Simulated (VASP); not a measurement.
# Band gap of BiPbIO2 at several levels of theory, part 2 of 3

How does the band gap of BiPbIO2 depend on the functional? The starting structure is a computed structure from the Materials Project. The atoms were first relaxed with LDA in that cell, in a run that isn't shown, and the relaxed structure is the one below. Meshes and data sets differ where the inputs say so.

VASP 6.6.1.

Results so far: LDA 1.556 eV; PBE 1.711 eV.

### 4. Bands with r2SCAN

Level of this step: r2SCAN; plane waves and PAW (Bi_d, Pb_d, I, O) (VASP).

r2SCAN adds the kinetic-energy density, costs more than a GGA and is run with LASPH.

INCAR reads:

```
SYSTEM = BiPbIO2
PREC = Accurate
ENCUT = 460
EDIFF = 1E-06
NELM = 100
ISMEAR = 0
SIGMA = 0.03
LREAL = .FALSE.
ALGO = Normal
METAGGA = R2SCAN
LASPH = .TRUE.
NBANDS = 39
LORBIT = 11
LWAVE = .FALSE.
LCHARG = .FALSE.
KPAR = 16
```

POSCAR reads:

```
BiPbIO2
1.0
   -4.0734620000      0.0000000000      0.0000000000
    0.0000000000      4.0734620000      0.0000000000
    2.0367310000     -2.0367310000     -6.9416400000
Bi Pb I O
1 1 1 2
Direct
    0.6662482768      0.6662482768      0.3324965536
    0.3343499542      0.3343499542      0.6686999084
    0.0138218434      0.0138218434      0.0276436868
    0.2427904628      0.7427904628      0.4855809256
    0.7427904628      0.2427904628      0.4855809256
```

KPOINTS reads:

```
Automatic mesh
0
Gamma
6 6 6
0 0 0
```

KPOINTS_OPT reads:

```
Line mode
8
Line-mode
Reciprocal
  0.00000000   0.00000000   0.00000000 GAMMA
  0.50000000   0.50000000  -0.50000000 X

  0.50000000   0.50000000  -0.50000000 X
  0.54304405   0.45695595  -0.50000000 Y

  0.54304405   0.45695595  -0.50000000 Y
  0.54304405   0.00000000  -0.27152203 S

  0.54304405   0.00000000  -0.27152203 S
  0.00000000   0.00000000   0.00000000 GAMMA

  0.00000000   0.00000000   0.00000000 GAMMA
  0.00000000   0.00000000   0.50000000 Z

  0.00000000   0.00000000   0.50000000 Z
  0.45695595   0.00000000   0.27152203 S1

  0.45695595   0.00000000   0.27152203 S1
  0.50000000   0.00000000   0.00000000 N

  0.50000000   0.00000000   0.00000000 N
  0.50000000   0.50000000  -0.25000000 P

  0.50000000   0.50000000  -0.25000000 P
  0.45695595   0.45695595   0.04304405 Y1

  0.45695595   0.45695595   0.04304405 Y1
  0.00000000   0.00000000   0.50000000 Z

  0.50000000   0.50000000  -0.50000000 X
  0.50000000   0.50000000  -0.25000000 P
```

PAW data sets: Bi_d, Pb_d, I and O (PBE family, release 64).

The run is started by

```sh
$ mpirun -np 16 vasp_std
```

Output:

```text
[banner, memory and clock lines left out]
running   16 mpi-ranks, on    1 nodes
[...]
[... a notice as in an earlier step ...]

|                                                                             |
|               ----> ADVICE to this user running VASP <----                  |
|                                                                             |
|     You enforced a specific xc type in the INCAR file but a different       |
|     [... a line on the potential file left out ...]
|     I HOPE YOU KNOW WHAT YOU ARE DOING!                                     |
|                                                                             |

 LDA part: xc-table for (None), standard interpolation
 POSCAR, INCAR and KPOINTS ok, starting setup
[...]
entering main loop
       N       E                     dE             d eps       ncg     rms          rms(c)
DAV:   1     0.386281415935E+03    0.38628E+03   -0.20917E+04  2340   0.126E+03
DAV:   2    -0.103499955936E+03   -0.48978E+03   -0.45301E+03  2371   0.384E+02
[...]
DAV:  14    -0.157345661510E+03   -0.69654E-05   -0.11693E-05  3199   0.318E-02    0.133E-02
DAV:  15    -0.157345661744E+03   -0.23473E-06   -0.43409E-06  2693   0.162E-02
   1 F= -.15734566E+03 E0= -.15734566E+03  d E =-.435892E-29
 Start KPOINTS_OPT (optional k-point list driver)
k-point batch [1-30\88]
       N       E                     dE             ncg
DAV:   1     0.624590956800E+04   -0.28641E+05     2340
DAV:   2    -0.818585288681E+04   -0.14432E+05     2395
DAV:   3    -0.101856375503E+05   -0.19998E+04     2895
DAV:   4    -0.102816216625E+05   -0.95984E+02     2827
[...]
DAV:   8    -0.102855320254E+05   -0.45705E-04     3064
DAV:   9    -0.102855320264E+05   -0.10205E-05     1765
DAV:  10    -0.102855320267E+05   -0.29764E-06     1800
[...]
k-point batch [61-88\88]
       N       E                     dE             ncg
DAV:   1     0.831098289960E+04   -0.33135E+05     2184
DAV:   2    -0.516681460769E+04   -0.13478E+05     2279
DAV:   3    -0.695481478582E+04   -0.17880E+04     2629
DAV:   4    -0.703556493919E+04   -0.80750E+02     2648
[...]
DAV:   8    -0.703903858782E+04   -0.39871E-04     2841
DAV:   9    -0.703903858889E+04   -0.10658E-05     1770
DAV:  10    -0.703903858920E+04   -0.30789E-06     1666
```

Elapsed: 2.1 min, on 16 MPI ranks of AMD EPYC 7R43, shared host; peak memory 5.3 GiB.

Parts of OUTCAR (step 4):

```text
  Total       -0.7369562     -0.7369562      0.2020977      0.0000000      0.0000000      0.0000000
  in kB      -10.2509194    -10.2509194      2.8111401      0.0000000      0.0000000      0.0000000
  external PRESSURE =      -5.8968996 kB  Pullay stress =       0.0000000 kB

 POSITION                                       TOTAL-FORCE (eV/Angst)
 -----------------------------------------------------------------------------------
     -2.03673      2.03673     -2.30807        -0.000000      0.000000      0.111142
      0.00000      0.00000     -4.64187         0.000000     -0.000000     -0.290376
     -0.00000      0.00000     -0.19189         0.000000     -0.000000      0.097537
     -0.00000      2.03673     -3.37073        -0.000000      0.000000      0.040849
     -2.03673      0.00000     -3.37073        -0.000000      0.000000      0.040849
 -----------------------------------------------------------------------------------
    total drift:                                0.000071     -0.000071     -0.001368

  FREE ENERGIE OF THE ION-ELECTRON SYSTEM (eV)
  ---------------------------------------------------
  free  energy   TOTEN  =      -157.3456617444 eV

  energy  without entropy=     -157.3456617444  energy(sigma->0) =     -157.34566174

[... 2 parts as in an earlier step ...]

[... 1 further part left out ...]
[key lines of the parts left out:]
E-fermi :   4.6587
```

r2SCAN gives a least gap of 2.084 eV, and a least direct gap of 2.482 eV. The least gap is +0.528 eV from that of LDA.

### 5. Bands with TB-mBJ

TB-mBJ is a local potential fitted to gaps: it costs far less than a hybrid but gives no energy. Its energies, forces and stress mean nothing.

Changes to INCAR since step 4:

```diff
@@ -4,3 +4,3 @@
 EDIFF = 1E-06
-NELM = 100
+NELM = 150
 ISMEAR = 0
@@ -9,3 +9,3 @@
 ALGO = Normal
-METAGGA = R2SCAN
+METAGGA = MBJ
 LASPH = .TRUE.
```

POSCAR is that of step 4.

KPOINTS is that of step 4.

KPOINTS_OPT is that of step 4.

The run is started by

```sh
$ mpirun -np 16 vasp_std
```

Output:

```text
[banner, memory and clock lines left out]
running   16 mpi-ranks, on    1 nodes
[...]
[... a notice as in an earlier step ...]

 [... a notice as in an earlier step ...]

 LDA part: xc-table for (None), standard interpolation
 POSCAR, INCAR and KPOINTS ok, starting setup
[...]
entering main loop
       N       E                     dE             d eps       ncg     rms          rms(c)
DAV:   1     0.323081208662E+04    0.32308E+04   -0.20505E+04  2340   0.123E+03
DAV:   2     0.275522794376E+04   -0.47558E+03   -0.44064E+03  2371   0.375E+02
DAV:   3     0.268973399668E+04   -0.65494E+02   -0.63052E+02  2883   0.150E+02
DAV:   4     0.268657531528E+04   -0.31587E+01   -0.31428E+01  2801   0.350E+01
[...]
DAV:  76     0.269379486917E+04   -0.21755E-05   -0.14254E-11  1226   0.219E-05    0.580E-06
DAV:  77     0.269379486795E+04   -0.12234E-05   -0.10663E-11  1233   0.184E-05    0.194E-06
DAV:  78     0.269379486700E+04   -0.95229E-06   -0.56879E-12  1233   0.122E-05
   1 F= 0.26937949E+04 E0= 0.26937949E+04  d E =-.104966E-15
 Start KPOINTS_OPT (optional k-point list driver)
k-point batch [1-30\88]
       N       E                     dE             ncg
DAV:   1     0.694641362386E+04   -0.27941E+05     2340
DAV:   2    -0.717525263740E+04   -0.14122E+05     2379
DAV:   3    -0.916008118949E+04   -0.19848E+04     2867
DAV:   4    -0.925893754690E+04   -0.98856E+02     3113
[...]
DAV:   8    -0.926326461543E+04   -0.91586E-04     3795
DAV:   9    -0.926326461924E+04   -0.38094E-05     2339
DAV:  10    -0.926326461969E+04   -0.44443E-06     1817
[...]
k-point batch [61-88\88]
       N       E                     dE             ncg
DAV:   1     0.896021711544E+04   -0.32485E+05     2184
DAV:   2    -0.421606185309E+04   -0.13176E+05     2263
DAV:   3    -0.599420641624E+04   -0.17781E+04     2667
DAV:   4    -0.607802681245E+04   -0.83820E+02     2944
[...]
DAV:   8    -0.608171256588E+04   -0.85372E-04     3528
DAV:   9    -0.608171256945E+04   -0.35656E-05     2297
DAV:  10    -0.608171256985E+04   -0.39724E-06     1696
```

It took 1.7 min on 16 MPI ranks; peak memory 6 GiB.

From OUTCAR (step 5):

```text
  Total     -125.9505865   -125.9505865   -124.6742867      0.0000000      0.0000000      0.0000000
  in kB    -1751.9485617  -1751.9485617  -1734.1954757      0.0000000      0.0000000      0.0000000
  external PRESSURE =   -1746.0308664 kB  Pullay stress =       0.0000000 kB

 POSITION                                       TOTAL-FORCE (eV/Angst)
 -----------------------------------------------------------------------------------
     -2.03673      2.03673     -2.30807         0.000000     -0.000000      1.039447
      0.00000      0.00000     -4.64187        -0.000000      0.000000     -1.750609
     -0.00000      0.00000     -0.19189         0.000000     -0.000000      0.346234
     -0.00000      2.03673     -3.37073         0.000000     -0.000000      0.182464
     -2.03673      0.00000     -3.37073         0.000000     -0.000000      0.182464
 -----------------------------------------------------------------------------------
    total drift:                                0.000024     -0.000024     -1.685231

  FREE ENERGIE OF THE ION-ELECTRON SYSTEM (eV)
  ---------------------------------------------------
  free  energy   TOTEN  =      2693.7948669990 eV

  energy  without entropy=     2693.7948669990  energy(sigma->0) =     2693.79486700

[... 2 parts as in an earlier step ...]

[... 1 further part left out ...]
[key lines of the parts left out:]
E-fermi :   5.1061
```

TB-mBJ gives a least gap of 2.474 eV, and a least direct gap of 2.810 eV. The least gap is +0.918 eV from that of LDA.

### 6. Bands with LDA + spin-orbit coupling

Spin-orbit coupling is switched on in this step.

INCAR reads:

```
SYSTEM = BiPbIO2
PREC = Accurate
ENCUT = 460
EDIFF = 1E-06
NELM = 100
ISMEAR = 0
SIGMA = 0.03
LREAL = .FALSE.
ALGO = Normal
GGA = CA
LNONCOLLINEAR = .TRUE.
MAGMOM = 0 0 0 0 0 0 0 0 0 0 0 0 0 0 0
NBANDS = 60
GGA_COMPAT = .FALSE.
LASPH = .TRUE.
LSORBIT = .TRUE.
LORBIT = 11
LWAVE = .FALSE.
LCHARG = .FALSE.
KPAR = 16
```

POSCAR is that of step 5.

KPOINTS is that of step 5.

KPOINTS_OPT is that of step 5.

PAW data sets: Bi_d, Pb_d, I and O (LDA family, release 64).

The run is started by

```sh
$ mpirun -np 16 vasp_ncl
```

Output:

```text
[banner, memory and clock lines left out]
running   16 mpi-ranks, on    1 nodes
[...]
[... a notice as in an earlier step ...]

 LDA part: xc-table for (Slater(with rela. corr.)+CA(PZ))
 , standard interpolation
 POSCAR, INCAR and KPOINTS ok, starting setup
[...]
entering main loop
       N       E                     dE             d eps       ncg     rms          rms(c)
DAV:   1     0.569838217750E+03    0.56984E+03   -0.20948E+04  5760   0.161E+03
DAV:   2     0.683526115558E+02   -0.50149E+03   -0.47671E+03  6024   0.462E+02
DAV:   3    -0.256432975066E+02   -0.93996E+02   -0.89498E+02  7156   0.219E+02
DAV:   4    -0.325948253253E+02   -0.69515E+01   -0.68230E+01  7300   0.618E+01
[...]
DAV:  14    -0.287927372561E+02    0.81261E-05   -0.54425E-05  9064   0.999E-02    0.108E-02
DAV:  15    -0.287927367954E+02    0.46071E-06   -0.21021E-05  6868   0.345E-02    0.496E-03
DAV:  16    -0.287927366093E+02    0.18612E-06   -0.18037E-06  5668   0.114E-02
   1 F= -.28792737E+02 E0= -.28792737E+02  d E =-.462096E-27  mag=    -0.0000    -0.0000    -0.0000
 Start KPOINTS_OPT (optional k-point list driver)
k-point batch [1-48\88]
       N       E                     dE             ncg
DAV:   1     0.129095133193E+05   -0.26168E+05     5760
DAV:   2    -0.106591066621E+05   -0.23569E+05     5960
DAV:   3    -0.150156681499E+05   -0.43566E+04     7068
DAV:   4    -0.153663672499E+05   -0.35070E+03     7292
[...]
DAV:   9    -0.153830043110E+05   -0.26251E-04     6764
DAV:  10    -0.153830043126E+05   -0.16293E-05     4728
DAV:  11    -0.153830043130E+05   -0.33903E-06     4108
k-point batch [49-88\88]
       N       E                     dE             ncg
DAV:   1     0.153450045462E+05   -0.41034E+05     4800
DAV:   2    -0.412888544369E+04   -0.19474E+05     5008
DAV:   3    -0.762945650479E+04   -0.35006E+04     5824
DAV:   4    -0.790713295938E+04   -0.27768E+03     6152
[...]
DAV:   9    -0.792050001228E+04   -0.22341E-04     5472
DAV:  10    -0.792050001376E+04   -0.14768E-05     3944
DAV:  11    -0.792050001404E+04   -0.28352E-06     3436
```

The job ended after 2.3 min (16 MPI ranks; peak memory 13 GiB).

OUTCAR, selected parts (step 6):

```text
  Total       -3.3019104     -3.3019104     -2.0305222      0.0000000      0.0000000      0.0000000
  in kB      -45.9289419    -45.9289419    -28.2441758      0.0000000      0.0000000      0.0000000
  external PRESSURE =     -40.0340199 kB  Pullay stress =       0.0000000 kB

 POSITION                                       TOTAL-FORCE (eV/Angst)
 -----------------------------------------------------------------------------------
     -2.03673      2.03673     -2.30807         0.000000     -0.000000      0.100262
      0.00000      0.00000     -4.64187        -0.000000      0.000000     -0.007523
     -0.00000      0.00000     -0.19189        -0.000000      0.000000      0.004247
     -0.00000      2.03673     -3.37073         0.000000      0.000000     -0.048493
     -2.03673      0.00000     -3.37073        -0.000000     -0.000000     -0.048493
 -----------------------------------------------------------------------------------
    total drift:                                0.000040     -0.000040     -0.000223

  FREE ENERGIE OF THE ION-ELECTRON SYSTEM (eV)
  ---------------------------------------------------
  free  energy   TOTEN  =       -28.7927366093 eV

  energy  without entropy=      -28.7927366093  energy(sigma->0) =      -28.79273661

 magnetization (x)
# of ion       s       p       d       tot
------------------------------------------
    1        0.000   0.000   0.000   0.000
    2        0.000   0.000   0.000   0.000
    3        0.000   0.000   0.000   0.000
    4       -0.000  -0.000   0.000  -0.000
    5        0.000   0.000   0.000   0.000
--------------------------------------------------
tot          0.000  -0.000   0.000  -0.000

 magnetization (y)
# of ion       s       p       d       tot
------------------------------------------
    1       -0.000   0.000  -0.000  -0.000
    2        0.000   0.000   0.000   0.000
    3        0.000   0.000   0.000   0.000
    4        0.000   0.000   0.000   0.000
    5       -0.000   0.000   0.000  -0.000
--------------------------------------------------
tot         -0.000   0.000  -0.000  -0.000

 magnetization (z)
# of ion       s       p       d       tot
------------------------------------------
    1        0.000   0.000   0.000   0.000
    2        0.000  -0.000   0.000   0.000
    3        0.000   0.000   0.000   0.000
    4        0.000  -0.000   0.000  -0.000
    5        0.000  -0.000   0.000  -0.000
--------------------------------------------------
tot          0.000  -0.000   0.000  -0.000

[... 1 part as in an earlier step ...]

[... 2 further parts left out ...]
[key lines of the parts left out:]
E-fermi :   4.8267
```

LDA + spin-orbit coupling gives a least gap of 1.203 eV, and a least direct gap of 1.354 eV. The least gap is -0.354 eV from that of LDA.

### 7. Bands with r2SCAN + spin-orbit coupling

Changes to INCAR since step 6:

```diff
@@ -9,3 +9,4 @@
 ALGO = Normal
-GGA = CA
+METAGGA = R2SCAN
+LASPH = .TRUE.
 LNONCOLLINEAR = .TRUE.
@@ -14,3 +15,2 @@
 GGA_COMPAT = .FALSE.
-LASPH = .TRUE.
 LSORBIT = .TRUE.
```

POSCAR is that of step 6.

KPOINTS is that of step 6.

KPOINTS_OPT is that of step 6.

Potentials, in the order of the species: Bi_d, Pb_d, I and O (PBE family, release 64).

The run is started by

```sh
$ mpirun -np 16 vasp_ncl
```

Output:

```text
[... set-up lines as in an earlier step ...]
 entering main loop
       N       E                     dE             d eps       ncg     rms          rms(c)
DAV:   1     0.446956371390E+03    0.44696E+03   -0.21431E+04  5760   0.165E+03
DAV:   2    -0.702593623125E+02   -0.51722E+03   -0.49185E+03  6032   0.474E+02
DAV:   3    -0.167228615428E+03   -0.96969E+02   -0.92312E+02  7176   0.226E+02
DAV:   4    -0.174531446200E+03   -0.73028E+01   -0.71770E+01  7312   0.641E+01
[...]
DAV:  14    -0.158264530346E+03   -0.11485E-04   -0.62606E-05  8912   0.570E-02    0.239E-02
DAV:  15    -0.158264536589E+03   -0.62428E-05   -0.16079E-05  6316   0.550E-02    0.113E-02
DAV:  16    -0.158264535832E+03    0.75612E-06   -0.35137E-06  6184   0.127E-02
   1 F= -.15826454E+03 E0= -.15826454E+03  d E =-.582846E-13  mag=     0.0000     0.0000    -0.0000
 Start KPOINTS_OPT (optional k-point list driver)
k-point batch [1-48\88]
       N       E                     dE             ncg
DAV:   1     0.131167227417E+05   -0.25961E+05     5760
DAV:   2    -0.114370420343E+05   -0.24554E+05     5968
DAV:   3    -0.160073587431E+05   -0.45703E+04     7016
DAV:   4    -0.163651679493E+05   -0.35781E+03     7156
[...]
DAV:   9    -0.163831928285E+05   -0.27795E-04     6764
DAV:  10    -0.163831928300E+05   -0.14816E-05     4628
DAV:  11    -0.163831928303E+05   -0.34834E-06     4048
k-point batch [49-88\88]
       N       E                     dE             ncg
DAV:   1     0.155115784382E+05   -0.40867E+05     4800
DAV:   2    -0.479299381108E+04   -0.20305E+05     5032
DAV:   3    -0.845752417370E+04   -0.36645E+04     5784
DAV:   4    -0.873860500089E+04   -0.28108E+03     6016
[...]
DAV:   9    -0.875297389085E+04   -0.18676E-04     5500
DAV:  10    -0.875297389194E+04   -0.10947E-05     3860
DAV:  11    -0.875297389221E+04   -0.27176E-06     3352
```

The job ended after 10 min (16 MPI ranks; peak memory 15 GiB; 2.4 h of CPU time).

OUTCAR, selected parts (step 7):

```text
  Total       -0.6680512     -0.6680512      0.2914871      0.0000000      0.0000000      0.0000000
  in kB       -9.2924638     -9.2924638      4.0545302      0.0000000      0.0000000      0.0000000
  external PRESSURE =      -4.8434658 kB  Pullay stress =       0.0000000 kB

 POSITION                                       TOTAL-FORCE (eV/Angst)
 -----------------------------------------------------------------------------------
     -2.03673      2.03673     -2.30807        -0.000000      0.000000      0.208182
      0.00000      0.00000     -4.64187         0.000000     -0.000000     -0.296904
     -0.00000      0.00000     -0.19189        -0.000000      0.000000      0.100661
     -0.00000      2.03673     -3.37073         0.000000     -0.000000     -0.005970
     -2.03673      0.00000     -3.37073         0.000000     -0.000000     -0.005970
 -----------------------------------------------------------------------------------
    total drift:                                0.000067     -0.000067     -0.001583

  FREE ENERGIE OF THE ION-ELECTRON SYSTEM (eV)
  ---------------------------------------------------
  free  energy   TOTEN  =      -158.2645358324 eV

  energy  without entropy=     -158.2645358324  energy(sigma->0) =     -158.26453583

 magnetization (x)
# of ion       s       p       d       tot
------------------------------------------
    1        0.000   0.000   0.000   0.000
    2        0.000   0.000  -0.000  -0.000
    3        0.000   0.000   0.000   0.000
    4        0.000   0.000   0.000   0.000
    5        0.000  -0.000   0.000  -0.000
--------------------------------------------------
tot          0.000   0.000  -0.000   0.000

 magnetization (y)
# of ion       s       p       d       tot
------------------------------------------
    1        0.000   0.000   0.000   0.000
    2        0.000   0.000   0.000   0.000
    3        0.000   0.000   0.000   0.000
    4        0.000   0.000   0.000   0.000
    5        0.000   0.000   0.000   0.000
--------------------------------------------------
tot          0.000   0.000   0.000   0.000

 magnetization (z)
# of ion       s       p       d       tot
------------------------------------------
    1        0.000   0.000   0.000   0.000
    2       -0.000   0.000   0.000  -0.000
    3       -0.000   0.000   0.000   0.000
    4        0.000  -0.000   0.000  -0.000
    5        0.000  -0.000   0.000  -0.000
--------------------------------------------------
tot         -0.000   0.000   0.000  -0.000

[... 2 parts as in an earlier step ...]

[... 1 further part left out ...]
[key lines of the parts left out:]
E-fermi :   4.6932
```

r2SCAN + spin-orbit coupling gives a least gap of 1.696 eV, and a least direct gap of 1.813 eV. The least gap is -0.388 eV from that of r2SCAN.

(Continued in part 3 of 3.)

[Lines on the potential files, build, host, timing and source positions are cut from VASP's logs without a mark.]

[Logs are printed without paths, hosts, clocks, repeated set-up lines and the standing remarks that a program may print on its own settings, such as how far it seeks lower states.]

[Hosts, paths, dates, database ids (printed as entryN), source tags and the programs' standing remarks are cut or masked in the printed files.]
